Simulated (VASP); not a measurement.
# BaNiS2 (P4/nmm) in VASP: further runs, part 2 of 2

VASP 6.6.1. The steps go on from the part before.

## 4. Single point, PBEsol (19.37 Å³/atom)

This run uses another cell than the first one, of 19.37 Å³/atom.

File INCAR:

```
PREC = Accurate
ENCUT = 520
EDIFF = 1E-6
ISMEAR = 0
SIGMA = 0.1
LREAL = F
LASPH = T
NELM = 60
ALGO = Normal
ISIF = 2
LWAVE = F
LCHARG = F
GGA = PS
NBANDS = 42
```

File KPOINTS:

```
Automatic mesh
0
Gamma
  8 8 4
```

File POSCAR:

```
BaNiS2
1.0
    4.2575459944      0.0000000000      0.0000000000
    0.0000000000      4.2575459944      0.0000000000
    0.0000000000      0.0000000000      8.5489356060
Ba Ni S
2 2 4
Direct
    0.5000000000      0.0000000000      0.7991014427
    0.0000000000      0.5000000000      0.2008985573
    0.5000000000      0.0000000000      0.4098914794
    0.0000000000      0.5000000000      0.5901085206
    0.0000000000      0.0000000000      0.5000000000
    0.5000000000      0.5000000000      0.5000000000
    0.5000000000      0.0000000000      0.1491011867
    0.0000000000      0.5000000000      0.8508988133
```

Potentials or basis: VASP PAW PBE potentials, release 64 (Ba_sv, Ni, S).

Command:

```
$ cat potpaw_PBE.64/Ba_sv/POTCAR potpaw_PBE.64/Ni/POTCAR potpaw_PBE.64/S/POTCAR > POTCAR
$ mpirun -np 1 vasp_std > vasp.out
```

OUTCAR:

```text
PREC = Accurate
   ENCUT = 520
   EDIFF = 1E-6
   ISMEAR = 0
   LREAL = F
   LASPH = T
   NELM = 60
   ISIF = 2
   GGA = PS

 ion  position               nearest neighbor table
   1  0.500  0.000  0.799-   7 2.99   8 3.04   8 3.04   8 3.04   8 3.04   5 3.33   5 3.33   6 3.33
                             6 3.33   3 3.33   4 3.50   4 3.50   4 3.50   4 3.50   2 4.57   2 4.57
   2  0.000  0.500  0.201-   8 2.99   7 3.04   7 3.04   7 3.04   7 3.04   5 3.33   6 3.33   6 3.33
                             5 3.33   4 3.33   3 3.50   3 3.50   3 3.50   3 3.50   1 4.57   1 4.57
   3  0.500  0.000  0.410-   7 2.23   6 2.26   5 2.26   6 2.26   5 2.26   1 3.33   2 3.50   2 3.50
                             2 3.50   2 3.50
   4  0.000  0.500  0.590-   8 2.23   6 2.26   5 2.26   5 2.26   6 2.26   2 3.33   1 3.50   1 3.50
                             1 3.50   1 3.50
[... 1304 lines left out ...]

 VOLUME and BASIS-vectors are now :
 -----------------------------------------------------------------------------
  energy-cutoff  :      520.00
  volume of cell :      154.96
      direct lattice vectors                 reciprocal lattice vectors
     4.257545994  0.000000000  0.000000000     0.234877087  0.000000000  0.000000000
     0.000000000  4.257545994  0.000000000     0.000000000  0.234877087  0.000000000
     0.000000000  0.000000000  8.548935606     0.000000000  0.000000000  0.116973626

 POSITION                                       TOTAL-FORCE (eV/Angst)
 -----------------------------------------------------------------------------------
      2.12877      0.00000      6.83147         0.000000      0.000000     -0.023158
      0.00000      2.12877      1.71747        -0.000000      0.000000      0.023158
      2.12877      0.00000      3.50414        -0.000000      0.000000     -0.011601
      0.00000      2.12877      5.04480         0.000000      0.000000      0.011601
      0.00000      0.00000      4.27447        -0.000000     -0.000000      0.000000
      2.12877      2.12877      4.27447         0.000000      0.000000      0.000000
      2.12877      0.00000      1.27466        -0.000000      0.000000      0.027978
      0.00000      2.12877      7.27428        -0.000000      0.000000     -0.027978
 -----------------------------------------------------------------------------------
    total drift:                                0.000000      0.000000     -0.000000

  FREE ENERGIE OF THE ION-ELECTRON SYSTEM (eV)
  ---------------------------------------------------
  free  energy   TOTEN  =       -43.9535970903 eV

  energy  without entropy=      -43.9325908913  energy(sigma->0) =      -43.94309399
```

OSZICAR:

```text
N       E                     dE             d eps       ncg     rms          rms(c)
DAV:   1     0.585234190521E+03    0.58523E+03   -0.27570E+04  3780   0.152E+03
DAV:   2     0.264393217708E+02   -0.55879E+03   -0.52439E+03  3988   0.365E+02
DAV:   3    -0.456824828938E+02   -0.72122E+02   -0.69152E+02  5172   0.142E+02
DAV:   4    -0.497581833333E+02   -0.40757E+01   -0.40378E+01  5336   0.322E+01
DAV:   5    -0.499627748488E+02   -0.20459E+00   -0.20432E+00  5942   0.638E+00    0.281E+01
DAV:   6    -0.645322906223E+02   -0.14570E+02   -0.15136E+02  5000   0.153E+02    0.548E+01
DAV:   7    -0.466116427247E+02    0.17921E+02   -0.36695E+01  4892   0.899E+01    0.194E+01
DAV:   8    -0.438197288073E+02    0.27919E+01   -0.21387E+01  5714   0.644E+01    0.798E+00
DAV:   9    -0.440211509383E+02   -0.20142E+00   -0.44012E+00  4732   0.122E+01    0.332E+00
DAV:  10    -0.439625163118E+02    0.58635E-01   -0.21395E-01  5784   0.365E+00    0.178E+00
DAV:  11    -0.439531164445E+02    0.93999E-02   -0.52690E-02  5738   0.180E+00    0.378E-01
DAV:  12    -0.439535115252E+02   -0.39508E-03   -0.48957E-03  4920   0.484E-01    0.182E-01
DAV:  13    -0.439535953091E+02   -0.83784E-04   -0.80084E-04  5268   0.179E-01    0.484E-02
DAV:  14    -0.439535966180E+02   -0.13089E-05   -0.52337E-05  5272   0.502E-02    0.307E-02
DAV:  15    -0.439535970903E+02   -0.47226E-06   -0.79737E-06  5014   0.168E-02
   1 F= -.43953597E+02 E0= -.43943094E+02  d E =-.210062E-01
```

stdout:

```text
POSCAR found type information on POSCAR BaNiS
 POSCAR found :  3 types and       8 ions
 scaLAPACK will be used
 -----------------------------------------------------------------------------
|                                                                             |
|                                                                             |
|     You enforced a specific xc type in the INCAR file but a different       |
|     I HOPE YOU KNOW WHAT YOU ARE DOING!                                     |
|                                                                             |
 -----------------------------------------------------------------------------

 LDA part: xc-table for (Slater+PW92), standard interpolation
 POSCAR, INCAR and KPOINTS ok, starting setup
 FFT: planning ... GRIDC
 FFT: planning ... GRID_SOFT
 FFT: planning ... GRID
 WAVECAR not read
 entering main loop
```

Wall time 2.8 min (1 thread of AMD EPYC 9R45 (Zen 5), shared host); peak memory 0.38 GiB.

Results:

- Free energy: -43.9536 eV
- Pressure: 6.1 GPa
- Largest force: 0.028 eV/Å
- Band gap on the k mesh: zero (bands 32 and 33 overlap by 0.29 eV)

Forces on the atoms (eV/Å):
```
Ba   0.000  0.000 -0.023
Ba   0.000  0.000  0.023
Ni   0.000  0.000 -0.012
Ni   0.000  0.000  0.012
S    0.000  0.000  0.000
S    0.000  0.000  0.000
S    0.000  0.000  0.028
S    0.000  0.000 -0.028
```

Levels at points of the mesh, in eV from the Fermi level:
```csv
k point,band 29,band 30,band 31,band 32,band 33,band 34,band 35,band 36
"(0.00, 0.00, 0.00)",-0.80,-0.80,-0.28,0.25,0.25,0.76,1.23,1.37
"(0.50, 0.00, 0.00)",-1.23,-1.23,-0.42,-0.42,0.05,0.05,4.25,4.25
"(0.50, 0.50, 0.00)",-1.24,-1.24,-0.78,-0.78,1.98,1.98,3.12,3.12
"(0.00, 0.00, 0.50)",-0.33,-0.28,-0.28,-0.03,-0.03,0.15,1.75,1.98
"(0.50, 0.00, 0.50)",-0.80,-0.80,-0.38,-0.38,-0.02,-0.02,4.48,4.48
"(0.50, 0.50, 0.50)",-0.91,-0.91,-0.63,-0.63,1.98,1.98,4.08,4.08
```

Caveat: the cell stands under pressure; the PAW data sets were made with another functional, which shifts forces and pressure a little; spin-orbit coupling is left out, which moves the levels of the heavy elements; the run has no spin polarisation. With open d or f shells a metallic result of PBEsol can be an artefact of self-interaction; +U or a hybrid may open a gap.

## 5. Single point, PBEsol (19.99 Å³/atom)

This run uses another cell than the first one, of 19.99 Å³/atom.

File INCAR:

```
PREC = Accurate ; ENCUT = 520
EDIFF = 1E-7 ; ISMEAR = 0
SIGMA = 0.1 ; LREAL = F
LASPH = T ; NELM = 100
ALGO = Normal ; ISIF = 2
LWAVE = F ; LCHARG = T
GGA = PS ; LELF = T
LVHAR = T ; NBANDS = 42
```

KPOINTS is that of step 4.

File POSCAR:

```
BaNiS2
1.0
    4.2987350420      0.0000000000      0.0000000000
    0.0000000000      4.2987350420      0.0000000000
    0.0000000000      0.0000000000      8.6535292886
Ba Ni S
2 2 4
Direct
    0.5000000000      0.0000000000      0.7997793893
    0.0000000000      0.5000000000      0.2002206107
    0.5000000000      0.0000000000      0.4115365783
    0.0000000000      0.5000000000      0.5884634217
    0.0000000000      0.0000000000      0.5000000000
    0.5000000000      0.5000000000      0.5000000000
    0.5000000000      0.0000000000      0.1519972507
    0.0000000000      0.5000000000      0.8480027493
```

Potentials or basis: VASP PAW PBE potentials, release 64 (Ba_sv, Ni, S).

Command:

```
$ cat potpaw_PBE.64/Ba_sv/POTCAR potpaw_PBE.64/Ni/POTCAR potpaw_PBE.64/S/POTCAR > POTCAR
$ mpirun -np 1 vasp_std > vasp.out
```

OUTCAR:

```text
PREC = Accurate
   ENCUT = 520
   EDIFF = 1E-7
   ISMEAR = 0
   LREAL = F
   LASPH = T
   NELM = 100
   ISIF = 2
   GGA = PS

 ion  position               nearest neighbor table
   1  0.500  0.000  0.800-   7 3.05   8 3.07   8 3.07   8 3.07   8 3.07   3 3.36   5 3.37   5 3.37
                             6 3.37   6 3.37   4 3.55   4 3.55   4 3.55   4 3.55   2 4.61   2 4.61
   2  0.000  0.500  0.200-   8 3.05   7 3.07   7 3.07   7 3.07   7 3.07   4 3.36   5 3.37   6 3.37
                             6 3.37   5 3.37   3 3.55   3 3.55   3 3.55   3 3.55   1 4.61   1 4.61
   3  0.500  0.000  0.412-   7 2.25   6 2.28   5 2.28   6 2.28   5 2.28   1 3.36   2 3.55   2 3.55
                             2 3.55   2 3.55
   4  0.000  0.500  0.588-   8 2.25   6 2.28   5 2.28   5 2.28   6 2.28   2 3.36   1 3.55   1 3.55
                             1 3.55   1 3.55
   5  0.000  0.000  0.500-   3 2.28   4 2.28   4 2.28   3 2.28   2 3.37   1 3.37   1 3.37   2 3.37

   6  0.500  0.500  0.500-   3 2.28   4 2.28   3 2.28   4 2.28   1 3.37   1 3.37   2 3.37   2 3.37

   7  0.500  0.000  0.152-   3 2.25   1 3.05   2 3.07   2 3.07   2 3.07   2 3.07
   8  0.000  0.500  0.848-   4 2.25   2 3.05   1 3.07   1 3.07   1 3.07   1 3.07

  LATTYP: Found a simple tetragonal cell.
 ALAT       =     4.2987350420
 C/A-ratio  =     2.0130408606

  Lattice vectors:

[... 197 lines left out ...]
 fundamental gap:      0.0038969996
 Fermi energy:         5.1829985193

 k-point     1 :       0.0000    0.0000    0.0000
  band No.  band energies     occupation
      1     -21.5068      2.00000
      2     -21.4745      2.00000
      3     -10.0499      2.00000
      4      -7.5346      2.00000
      5      -7.3015      2.00000
      6      -7.1034      2.00000
[... 1069 lines left out ...]
     41      10.9037      0.00000
     42      10.9037      0.00000

 [... further k-points ...]
[... 5 lines left out ...]
  --------------------------------------------------------------------------------------
  -------------------------------------------------------------------------------------
  Total        3.3508629      3.3508629      3.1416850      0.0000000      0.0000000      0.0000000
  in kB       33.5731905     33.5731905     31.4773819      0.0000000      0.0000000      0.0000000
  external PRESSURE =      32.8745876 kB  Pullay stress =       0.0000000 kB

 VOLUME and BASIS-vectors are now :
 -----------------------------------------------------------------------------
  energy-cutoff  :      520.00
  volume of cell :      159.91
      direct lattice vectors                 reciprocal lattice vectors
     4.298735042  0.000000000  0.000000000     0.232626573  0.000000000  0.000000000
     0.000000000  4.298735042  0.000000000     0.000000000  0.232626573  0.000000000
     0.000000000  0.000000000  8.653529289     0.000000000  0.000000000  0.115559787

 POSITION                                       TOTAL-FORCE (eV/Angst)
 -----------------------------------------------------------------------------------
      2.14937      0.00000      6.92091         0.000000     -0.000000     -0.015455
      0.00000      2.14937      1.73261        -0.000000     -0.000000      0.015455
      2.14937      0.00000      3.56124        -0.000000     -0.000000     -0.013787
      0.00000      2.14937      5.09229        -0.000000      0.000000      0.013787
      0.00000      0.00000      4.32676        -0.000000     -0.000000      0.000000
      2.14937      2.14937      4.32676        -0.000000      0.000000      0.000000
      2.14937      0.00000      1.31531        -0.000000     -0.000000      0.017981
      0.00000      2.14937      7.33822         0.000000     -0.000000     -0.017981
 -----------------------------------------------------------------------------------
    total drift:                                0.000000      0.000000     -0.000000

  FREE ENERGIE OF THE ION-ELECTRON SYSTEM (eV)
  ---------------------------------------------------
  free  energy   TOTEN  =       -44.0982676067 eV

  energy  without entropy=      -44.0765911311  energy(sigma->0) =      -44.08742937
```

OSZICAR:

```text
N       E                     dE             d eps       ncg     rms          rms(c)
DAV:   1     0.576043857997E+03    0.57604E+03   -0.27392E+04  3780   0.151E+03
DAV:   2     0.264027741247E+02   -0.54964E+03   -0.51884E+03  3928   0.361E+02
DAV:   3    -0.456101870965E+02   -0.72013E+02   -0.68930E+02  5240   0.141E+02
[... 11 lines left out ...]
DAV:  15    -0.440982674221E+02   -0.13857E-05   -0.88514E-06  5640   0.191E-02    0.167E-02
DAV:  16    -0.440982672453E+02    0.17681E-06   -0.31543E-06  5654   0.162E-02    0.552E-03
DAV:  17    -0.440982674749E+02   -0.22966E-06   -0.62961E-07  5510   0.774E-03    0.164E-03
DAV:  18    -0.440982676233E+02   -0.14831E-06   -0.10414E-07  2926   0.149E-03    0.499E-04
DAV:  19    -0.440982676067E+02    0.16513E-07   -0.23767E-08  2724   0.101E-03
   1 F= -.44098268E+02 E0= -.44087429E+02  d E =-.216765E-01
```

stdout:

```text
POSCAR found type information on POSCAR BaNiS
 POSCAR found :  3 types and       8 ions
 scaLAPACK will be used
 -----------------------------------------------------------------------------
|                                                                             |
|                                                                             |
|     You enforced a specific xc type in the INCAR file but a different       |
|     I HOPE YOU KNOW WHAT YOU ARE DOING!                                     |
|                                                                             |
 -----------------------------------------------------------------------------

 LDA part: xc-table for (Slater+PW92), standard interpolation
 POSCAR, INCAR and KPOINTS ok, starting setup
 FFT: planning ... GRIDC
 FFT: planning ... GRID_SOFT
 FFT: planning ... GRID
 WAVECAR not read
 entering main loop
```

Run time: 4 min. Hardware: 1 thread of AMD EPYC 9R45 (Zen 5), shared host; peak memory 0.38 GiB.

Results:

* Free energy: -44.0983 eV
* Pressure: 3.3 GPa
* Largest force: 0.018 eV/Å
* Band gap on the k mesh: zero (bands 32 and 33 overlap by 0.25 eV)

Forces in eV/Å, atoms in the order of the input:
```
Ba   0.000  0.000 -0.015
Ba   0.000  0.000  0.015
Ni   0.000  0.000 -0.014
Ni   0.000  0.000  0.014
S    0.000  0.000  0.000
S    0.000  0.000  0.000
S    0.000  0.000  0.018
S    0.000  0.000 -0.018
```

Stress tensor (GPa, compression positive):
```
3.36 0.00 0.00
0.00 3.36 0.00
0.00 0.00 3.15
```

Levels at points of the mesh, in eV from the Fermi level:
| k point | band 29 | band 30 | band 31 | band 32 | band 33 | band 34 | band 35 | band 36 |
| --- | --- | --- | --- | --- | --- | --- | --- | --- |
| (0.00, 0.00, 0.00) | -0.74 | -0.74 | -0.27 | 0.22 | 0.22 | 0.76 | 1.29 | 1.37 |
| (0.50, 0.00, 0.00) | -1.16 | -1.16 | -0.40 | -0.40 | 0.04 | 0.04 | 4.23 | 4.23 |
| (0.50, 0.50, 0.00) | -1.17 | -1.17 | -0.81 | -0.81 | 1.93 | 1.93 | 2.99 | 2.99 |
| (0.00, 0.00, 0.50) | -0.31 | -0.29 | -0.29 | -0.03 | -0.03 | 0.15 | 1.74 | 2.01 |
| (0.50, 0.00, 0.50) | -0.77 | -0.77 | -0.37 | -0.37 | -0.02 | -0.02 | 4.49 | 4.49 |
| (0.50, 0.50, 0.50) | -0.86 | -0.86 | -0.65 | -0.65 | 1.93 | 1.93 | 4.02 | 4.02 |

Caveat: the cell stands under pressure; the PAW data sets were made with another functional, which shifts forces and pressure a little; spin-orbit coupling is left out, which moves the levels of the heavy elements; the run has no spin polarisation.

## 6. Single point, PBEsol (21.23 Å³/atom)

This run uses another cell than the first one, of 21.23 Å³/atom.

File INCAR:

```
SYSTEM = BaNiS2
PREC = Accurate
ENCUT = 520
EDIFF = 1E-6
ISMEAR = 0
SIGMA = 0.1
LREAL = .FALSE.
LASPH = .TRUE.
NELM = 80
ALGO = Normal
ISIF = 2
LWAVE = .FALSE.
LCHARG = .FALSE.
GGA = PS
NBANDS = 42
```

File KPOINTS:

```
Automatic mesh
0
G
  8 8 4
  0 0 0
```

File POSCAR:

```
BaNiS2
1.0
    4.3733475423      0.0000000000      0.0000000000
    0.0000000000      4.3733475423      0.0000000000
    0.0000000000      0.0000000000      8.8779384741
Ba Ni S
2 2 4
Direct
    0.5000000000      0.0000000000      0.7999168006
    0.0000000000      0.5000000000      0.2000831994
    0.5000000000      0.0000000000      0.4145005464
    0.0000000000      0.5000000000      0.5854994536
    0.0000000000      0.0000000000      0.5000000000
    0.5000000000      0.5000000000      0.5000000000
    0.5000000000      0.0000000000      0.1580948597
    0.0000000000      0.5000000000      0.8419051403
```

Potentials or basis: VASP PAW PBE potentials, release 64 (Ba_sv, Ni, S).

Command:

```
$ cat potpaw_PBE.64/Ba_sv/POTCAR potpaw_PBE.64/Ni/POTCAR potpaw_PBE.64/S/POTCAR > POTCAR
$ mpirun -np 1 vasp_std > vasp.out
```

It took 4.5 min on 1 thread of AMD EPYC 9R45 (Zen 5), shared host; peak memory 0.44 GiB.

The run converged. Its results:

| Item | Value |
| --- | --- |
| Free energy | -44.1601 eV |
| Pressure | -1.0 GPa |
| Largest force | 0.008 eV/Å |
| Band gap on the k mesh | zero (bands 32 and 33 overlap by 0.19 eV) |

Forces in eV/Å, atoms in the order of the input:
```
Ba   0.000  0.000  0.006
Ba   0.000  0.000 -0.006
Ni   0.000  0.000 -0.008
Ni   0.000  0.000  0.008
S    0.000  0.000  0.000
S    0.000  0.000  0.000
S    0.000  0.000 -0.007
S    0.000  0.000  0.007
```

Stress tensor (GPa, compression positive):
```
-0.96  0.00  0.00
 0.00 -0.96  0.00
 0.00  0.00 -1.19
```

Levels at points of the mesh, in eV from the Fermi level:
| k point | band 28 | band 29 | band 30 | band 31 | band 32 | band 33 | band 34 | band 35 | band 36 | band 37 |
| --- | --- | --- | --- | --- | --- | --- | --- | --- | --- | --- |
| (0.00, 0.00, 0.00) | -0.93 | -0.65 | -0.65 | -0.25 | 0.16 | 0.16 | 0.73 | 1.39 | 1.40 | 2.90 |
| (0.50, 0.00, 0.00) | -1.41 | -1.04 | -1.04 | -0.37 | -0.37 | 0.02 | 0.02 | 4.18 | 4.18 | 4.89 |
| (0.50, 0.50, 0.00) | -1.35 | -1.04 | -1.04 | -0.84 | -0.84 | 1.84 | 1.84 | 2.80 | 2.80 | 5.32 |
| (0.00, 0.00, 0.50) | -0.82 | -0.30 | -0.30 | -0.28 | -0.03 | -0.03 | 0.14 | 1.73 | 2.03 | 2.11 |
| (0.50, 0.00, 0.50) | -1.44 | -0.72 | -0.72 | -0.35 | -0.35 | -0.01 | -0.01 | 4.34 | 4.34 | 4.49 |
| (0.50, 0.50, 0.50) | -1.30 | -0.79 | -0.79 | -0.69 | -0.69 | 1.84 | 1.84 | 3.80 | 3.80 | 3.90 |

Caveat: the PAW data sets were made with another functional, which shifts forces and pressure a little; spin-orbit coupling is left out, which moves the levels of the heavy elements; the run has no spin polarisation.

## 7. The runs side by side

```tsv
cell	gap on the mesh (eV)	pressure (GPa)	largest force (eV/Å)
a = 4.168, b = 4.168, c = 8.349 Å, 8 atoms, atomic positions A	none	13.3	0.04
a = 4.214, b = 4.214, c = 8.448 Å, 8 atoms, atomic positions B	none	9.4	0.04
a = 4.258, b = 4.258, c = 8.549 Å, 8 atoms, atomic positions C	none	6.1	0.03
a = 4.299, b = 4.299, c = 8.654 Å, 8 atoms, atomic positions D	none	3.3	0.02
a = 4.373, b = 4.373, c = 8.878 Å, 8 atoms, atomic positions E	none	-1.0	0.01
```

Alike in all rows: task single point; level PBEsol; potentials or basis VASP PAW PBE potentials, release 64 (Ba_sv, Ni, S); no spin polarisation; k mesh 8 × 8 × 4; cutoff (eV) 520; smearing gaussian 0.1 eV.

Caveats: the PAW data sets were made with another functional, which shifts forces and pressure a little; spin-orbit coupling is left out, which moves the levels of the heavy elements; the run has no spin polarisation; the cell stands under pressure (at least some runs).

Absolute energies hang on the potentials; compare differences alone.

The gap in the log of VASP goes by the Fermi energy; the results here count the filled bands.